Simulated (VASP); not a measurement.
# Be3Rh (I4/mmm) in VASP: settings compared, part 2 of 2

VASP 6.6.1. Earlier steps stand in the parts before.

## (3) Relaxation of cell and atoms, LDA

This run uses another cell than the first one, of 9.50 Å³/atom.

The input, INCAR:

```
SYSTEM = Be3Rh
PREC     = Accurate       ! precision mode
ENCUT    = 600            ! plane-wave cutoff, eV
EDIFF    = 1E-6           ! SCF threshold, eV
ISMEAR   = 1              ! smearing method
SIGMA    = 0.1            ! smearing width, eV
LREAL    = .FALSE.        ! projectors in reciprocal space
LASPH    = .TRUE.         ! aspherical terms in the spheres
NELM     = 100            ! most SCF steps
ALGO     = Normal         ! electronic algorithm
ISIF     = 3              ! what is computed and relaxed
LWAVE    = .FALSE.        ! write WAVECAR
LCHARG   = .FALSE.        ! write CHGCAR
IBRION   = 2              ! ionic algorithm
NSW      = 80             ! ionic steps
EDIFFG   = -0.005         ! ionic threshold
```

The input, KPOINTS:

```
regular mesh
0
G
  11 11 11
  0 0 0
```

The input, POSCAR:

```
Be3Rh
1.0
   -1.6163630000      1.6163630000      3.6373520000
    1.6163630000     -1.6163630000      3.6373520000
    1.6163630000      1.6163630000     -3.6373520000
Be Rh
3 1
Direct
    0.7500000000      0.2500000000      0.5000000000
    0.2500000000      0.7500000000      0.5000000000
    0.5000000000      0.5000000000      0.0000000000
    0.0000000000      0.0000000000      0.0000000000
```

Potentials or basis: VASP PAW LDA potentials, release 64 (Be, Rh_pv).

Run with:

```sh
$ cat potpaw_LDA.64/Be/POTCAR potpaw_LDA.64/Rh_pv/POTCAR > POTCAR
$ mpirun -np 1 vasp_std > vasp.out
```

OUTCAR:

```text
SYSTEM = Be3Rh
   PREC = Accurate
   ENCUT = 600
   EDIFF = 1E-6
   ISMEAR = 1
   LREAL = .FALSE.
   LASPH = .TRUE.
   NELM = 100
   ISIF = 3
   IBRION = 2
   NSW = 80
   EDIFFG = -0.005

 ion  position               nearest neighbor table
   1  0.750  0.250  0.500-   2 2.29   2 2.29   2 2.29   2 2.29   4 2.43   4 2.43   4 2.43   4 2.43

   2  0.250  0.750  0.500-   1 2.29   1 2.29   1 2.29   1 2.29   4 2.43   4 2.43   4 2.43   4 2.43

   3  0.500  0.500  0.000-   4 2.29   4 2.29   4 2.29   4 2.29
   4  0.000  0.000  0.000-   3 2.29   3 2.29   3 2.29   3 2.29   2 2.43   1 2.43   2 2.43   2 2.43
                             1 2.43   1 2.43   2 2.43   1 2.43

  LATTYP: Found a body centered tetragonal cell.
 ALAT       =     3.2327260000
 C/A-ratio  =     2.2503311447

  Lattice vectors:

 A1 = (  -1.6163630000,   1.6163630000,   3.6373520000)
 A2 = (   1.6163630000,  -1.6163630000,   3.6373520000)
 A3 = (   1.6163630000,   1.6163630000,  -3.6373520000)

Analysis of symmetry for initial positions (statically):
=====================================================================
 Subroutine PRICEL returns:
 Original cell was already a primitive cell.

 Routine SETGRP: Setting up the symmetry group for a
 body centered tetragonal supercell.

 Subroutine GETGRP returns: Found 16 space group operations
 (whereof 16 operations were pure point group operations)
 out of a pool of 16 trial point group operations.
[... 437 lines left out ...]
  ---------------------------------------------------
  ext. energy  EPLUGINS =         0.00000000
  ---------------------------------------------------
  free energy    TOTEN  =       -23.01740833 eV

  energy without entropy =      -23.01593607  energy(sigma->0) =      -23.01691758

 E-fermi :   8.4811     XC(G=0): -12.0487

 val. band max:        8.4731260721   @ k =  -0.4545   0.4545   0.4545
 cond. band min:       8.4883433517   @ k =   0.3636   0.2727   0.0000
 fundamental gap:      0.0152172796
 Fermi energy:         8.4810554952

 k-point     1 :       0.0000    0.0000    0.0000
  band No.  band energies     occupation
      1     -37.8690      2.00000
      2     -37.8463      2.00000
      3     -37.8463      2.00000
      4      -1.3694      2.00000
      5       3.9611      2.00000
      6       4.3256      2.00000
      7       5.0369      2.00000
      8       5.0369      2.00000
      9       6.4397      2.00000
     10       6.5890      2.00000
     11      12.4883      0.00000
     12      12.4883      0.00000
     13      13.5477      0.00000
     14      13.5477      0.00000
[... 377 lines left out ...]
      1     -37.8658      2.00000
      2     -37.8650      2.00000
      3     -37.8642      2.00000
      4      -0.5217      2.00000
      5       4.0427      2.00000
      6       4.2454      2.00000
      7       4.6298      2.00000
      8       4.6335      2.00000
      9       5.2655      2.00000
     10       8.5991     -0.07027
     11      10.2397     -0.00000
     12      11.5668      0.00000
     13      13.2562      0.00000
     14      13.6257      0.00000

 [... further k-points ...]

------------------------ aborting loop because EDIFF is reached ----------------------------------------

  FORCE on cell =-STRESS in cart. coord.  units (eV):
  Direction    XX          YY          ZZ          XY          YZ          ZX
  --------------------------------------------------------------------------------------
  -------------------------------------------------------------------------------------
  Total       -0.0005192     -0.0005192      0.0082149      0.0000000      0.0000000      0.0000000
  in kB       -0.0227190     -0.0227190      0.3594406      0.0000000      0.0000000      0.0000000
  external PRESSURE =       0.1046675 kB  Pullay stress =       0.0000000 kB
[... 19 lines left out ...]
  FREE ENERGIE OF THE ION-ELECTRON SYSTEM (eV)
  ---------------------------------------------------
  free  energy   TOTEN  =       -23.0174083311 eV

  energy  without entropy=      -23.0159360663  energy(sigma->0) =      -23.01691758

 reached required accuracy - stopping structural energy minimisation
```

OSZICAR:

```text
N       E                     dE             d eps       ncg     rms          rms(c)
DAV:   1     0.144151822686E+03    0.14415E+03   -0.12618E+04  3552   0.158E+03
DAV:   2    -0.207683605195E+02   -0.16492E+03   -0.16240E+03  3798   0.385E+02
DAV:   3    -0.247000756285E+02   -0.39317E+01   -0.38926E+01  4740   0.603E+01
DAV:   4    -0.247233276867E+02   -0.23252E-01   -0.23253E-01  3978   0.506E+00
[... 61 lines left out ...]
DAV:   1    -0.230176624484E+02   -0.26436E-03   -0.29768E-03  3576   0.740E-01    0.130E-01
DAV:   2    -0.230175604354E+02    0.10201E-03   -0.31802E-03  3690   0.604E-01    0.909E-02
DAV:   3    -0.230174094683E+02    0.15097E-03   -0.59969E-04  3690   0.264E-01    0.100E-02
DAV:   4    -0.230174084207E+02    0.10476E-05   -0.14192E-05  3888   0.287E-02    0.327E-03
DAV:   5    -0.230174083311E+02    0.89572E-07   -0.10108E-06  2040   0.114E-02
   8 F= -.23017408E+02 E0= -.23016918E+02  d E =-.136305E-04
```

CONTCAR:

```text
Be3Rh
   1.00000000000000
    -1.5993232142102072    1.5993232142102072    3.5789219186703916
     1.5993232142102072   -1.5993232142102072    3.5789219186703916
     1.5993232142102072    1.5993232142102072   -3.5789219186703916
  Be              Rh
     3     1
Direct
     0.7500000000000000    0.2500000000000000    0.5000000000000000
     0.2500000000000000    0.7500000000000000    0.5000000000000000
     0.5000000000000000    0.5000000000000000    0.0000000000000000
     0.0000000000000000    1.0000000000000000    0.0000000000000000

  0.00000000E+00  0.00000000E+00  0.00000000E+00
  0.00000000E+00  0.00000000E+00  0.00000000E+00
  0.00000000E+00  0.00000000E+00  0.00000000E+00
  0.00000000E+00  0.00000000E+00  0.00000000E+00
```

It took 3.4 min on 1 thread of AMD EPYC 9R45 (Zen 5), shared host; peak memory 0.21 GiB.

Results:

```
Free energy                           : -23.0174 eV
Relaxed volume                        : 9.15 Å³/atom
Relaxed cell                          : a = 4.234 Å, b = 4.234 Å, c = 4.234 Å, α = 135.61°, β = 135.61°, γ = 64.58°
Space group after relaxing (to 0.1 Å) : I4/mmm (No. 139)
Energy gained by relaxing             : 7.4 meV/atom
Ionic steps                           : 8
Pressure after relaxing               : 0.0 GPa
Band gap on the k mesh                : zero (an odd number of electrons rules out a gap without spin polarisation)
```

The path:
| step | energy change (eV) | largest force (eV/Å) | pressure (GPa) | volume (Å³) |
| --- | --- | --- | --- | --- |
| 1 | 0.0000 | 0.0000 | -6.55 | 38.01 |
| 2 | -0.0212 | 0.0000 | 3.83 | 35.92 |
| 3 | -0.0294 | 0.0000 | 0.00 | 36.62 |
| 4 | -0.0294 | 0.0000 | 0.18 | 36.59 |
| 5 | -0.0296 | 0.0000 | 0.15 | 36.59 |
| 6 | -0.0296 | 0.0000 | 0.16 | 36.59 |
| 7 | -0.0296 | 0.0000 | -0.20 | 36.64 |
| 8 | -0.0296 | 0.0000 | 0.01 | 36.62 |

Final structure:
```yaml
crystal:
  lattice:
    - [-1.59932, 1.59932, 3.57892]
    - [1.59932, -1.59932, 3.57892]
    - [1.59932, 1.59932, -3.57892]
  atoms:
    - { symbol: Be, position: [0.75000, 0.25000, 0.50000] }
    - { symbol: Be, position: [0.25000, 0.75000, 0.50000] }
    - { symbol: Be, position: [0.50000, 0.50000, 0.00000] }
    - { symbol: Rh, position: [0.00000, 0.00000, 0.00000] }
```

Levels at points of the mesh, in eV from the Fermi level:
```csv
k point,band 7,band 8,band 9,band 10,band 11,band 12,band 13,band 14
"(0.00, 0.00, 0.00)",-3.44,-3.44,-2.04,-1.89,4.01,4.01,5.07,5.07
```

## (4) Relaxation of cell and atoms, r2SCAN+rVV10

This run uses another cell than the first one, of 9.50 Å³/atom.

POSCAR is that of step 3.

The input, INCAR.step1:

```
SYSTEM = Be3Rh
PREC = Accurate
ENCUT = 600
ISMEAR = 1
SIGMA = 0.1
LREAL = .FALSE.
LASPH = .TRUE.
NELM = 100
GGA = PE
ALGO = Normal
EDIFF = 1E-4
LWAVE = .TRUE.
LCHARG = .FALSE.
```

The input, INCAR.step2:

```
SYSTEM = Be3Rh
PREC = Accurate
ENCUT = 600
EDIFF = 1E-7
ISMEAR = 1
SIGMA = 0.1
LREAL = .FALSE.
LASPH = .TRUE.
NELM = 100
ALGO = Normal
ISIF = 3
LWAVE = .FALSE.
LCHARG = .FALSE.
METAGGA = R2SCAN
LMIXTAU = .TRUE.
LUSE_VDW = .TRUE.
IVDW_NL = 2
BPARAM = 11.95
CPARAM = 0.0093
IBRION = 2
NSW = 80
EDIFFG = -0.005
ISTART = 1
```

The input, KPOINTS:

```
Automatic mesh
0
G
  11 11 11
  0 0 0
```

Potentials or basis: VASP PAW PBE potentials, release 64 (Be, Rh_pv).

Run with:

```sh
$ cat potpaw_PBE.64/Be/POTCAR potpaw_PBE.64/Rh_pv/POTCAR > POTCAR
$ cp INCAR.step1 INCAR
$ mpirun -np 1 vasp_std > vasp.out
$ cp INCAR.step2 INCAR
$ mpirun -np 1 vasp_std > vasp.out
```

It took 16 min on 1 thread of AMD EPYC 9R45 (Zen 5), shared host; peak memory 0.42 GiB.

It converged, with:

```
Free energy                           : -38.6215 eV
Relaxed volume                        : 9.47 Å³/atom
Relaxed cell                          : a = 4.288 Å, b = 4.288 Å, c = 4.288 Å, α = 135.75°, β = 135.75°, γ = 64.37°
Space group after relaxing (to 0.1 Å) : I4/mmm (No. 139)
Energy gained by relaxing             : 0.1 meV/atom
Ionic steps                           : 5
Pressure after relaxing               : 0.0 GPa
Band gap on the k mesh                : zero (an odd number of electrons rules out a gap without spin polarisation)
```

Stress tensor (GPa, compression positive):
```
 0.06  0.00  0.00
 0.00  0.06  0.00
 0.00  0.00 -0.07
```

Step by step:
| step | energy change (eV) | largest force (eV/Å) | pressure (GPa) | volume (Å³) |
| --- | --- | --- | --- | --- |
| 1 | 0.0000 | 0.0000 | -0.69 | 38.01 |
| 2 | -0.0003 | 0.0000 | 0.37 | 37.79 |
| 3 | -0.0004 | 0.0000 | 0.06 | 37.85 |
| 4 | -0.0004 | 0.0000 | 0.03 | 37.86 |
| 5 | -0.0004 | 0.0000 | 0.02 | 37.86 |

Final structure:
```cif
data_structure
_symmetry_space_group_name_H-M 'P 1'
_symmetry_Int_Tables_number 1
_cell_length_a 4.2879
_cell_length_b 4.2879
_cell_length_c 4.2879
_cell_angle_alpha 135.748
_cell_angle_beta 135.748
_cell_angle_gamma 64.370
_cell_volume 37.86
loop_
_atom_site_label
_atom_site_type_symbol
_atom_site_fract_x
_atom_site_fract_y
_atom_site_fract_z
_atom_site_occupancy
Be1 Be 0.75000 0.25000 0.50000 1
Be2 Be 0.25000 0.75000 0.50000 1
Be3 Be 0.50000 0.50000 0.00000 1
Rh1 Rh 0.00000 0.00000 0.00000 1
```

Levels at points of the mesh, in eV from the Fermi level:
```tsv
k point	band 8	band 9	band 10	band 11	band 12	band 13
(0.00, 0.00, 0.00)	-3.45	-2.07	-1.95	4.36	4.36	5.34
```

Caveat: the PAW data sets were made with another functional, which shifts forces and pressure a little.

## (5) Summary

| task | level | potentials or basis | cell | cutoff (eV) | gap on the mesh (eV) | pressure (GPa) | relaxed volume (Å³/atom) |
| --- | --- | --- | --- | --- | --- | --- | --- |
| single point | r2SCAN | VASP PAW PBE potentials, release 64 (Be, Rh_pv) | a = 4.287 Å, angles 135.7, 135.7, 64.4°, 4 atoms | 520 | none | 0.4 | - |
| relaxation of cell and atoms | LDA | VASP PAW LDA potentials, release 64 (Be, Rh_pv) | relaxed from a = 4.296 Å, angles 135.8, 135.8, 64.3°, 4 atoms | 600 | none | 0.0 | 9.15 |
| relaxation of cell and atoms | r2SCAN+rVV10 | VASP PAW PBE potentials, release 64 (Be, Rh_pv) | relaxed from a = 4.296 Å, angles 135.8, 135.8, 64.3°, 4 atoms | 600 | none | 0.0 | 9.47 |

Alike in all rows: no spin polarisation; k mesh 11 × 11 × 11; smearing methfessel-paxton 0.1 eV.

Caveats: the PAW data sets were made with another functional, which shifts forces and pressure a little (at least some runs).

Absolute energies hang on the potentials; compare differences alone.
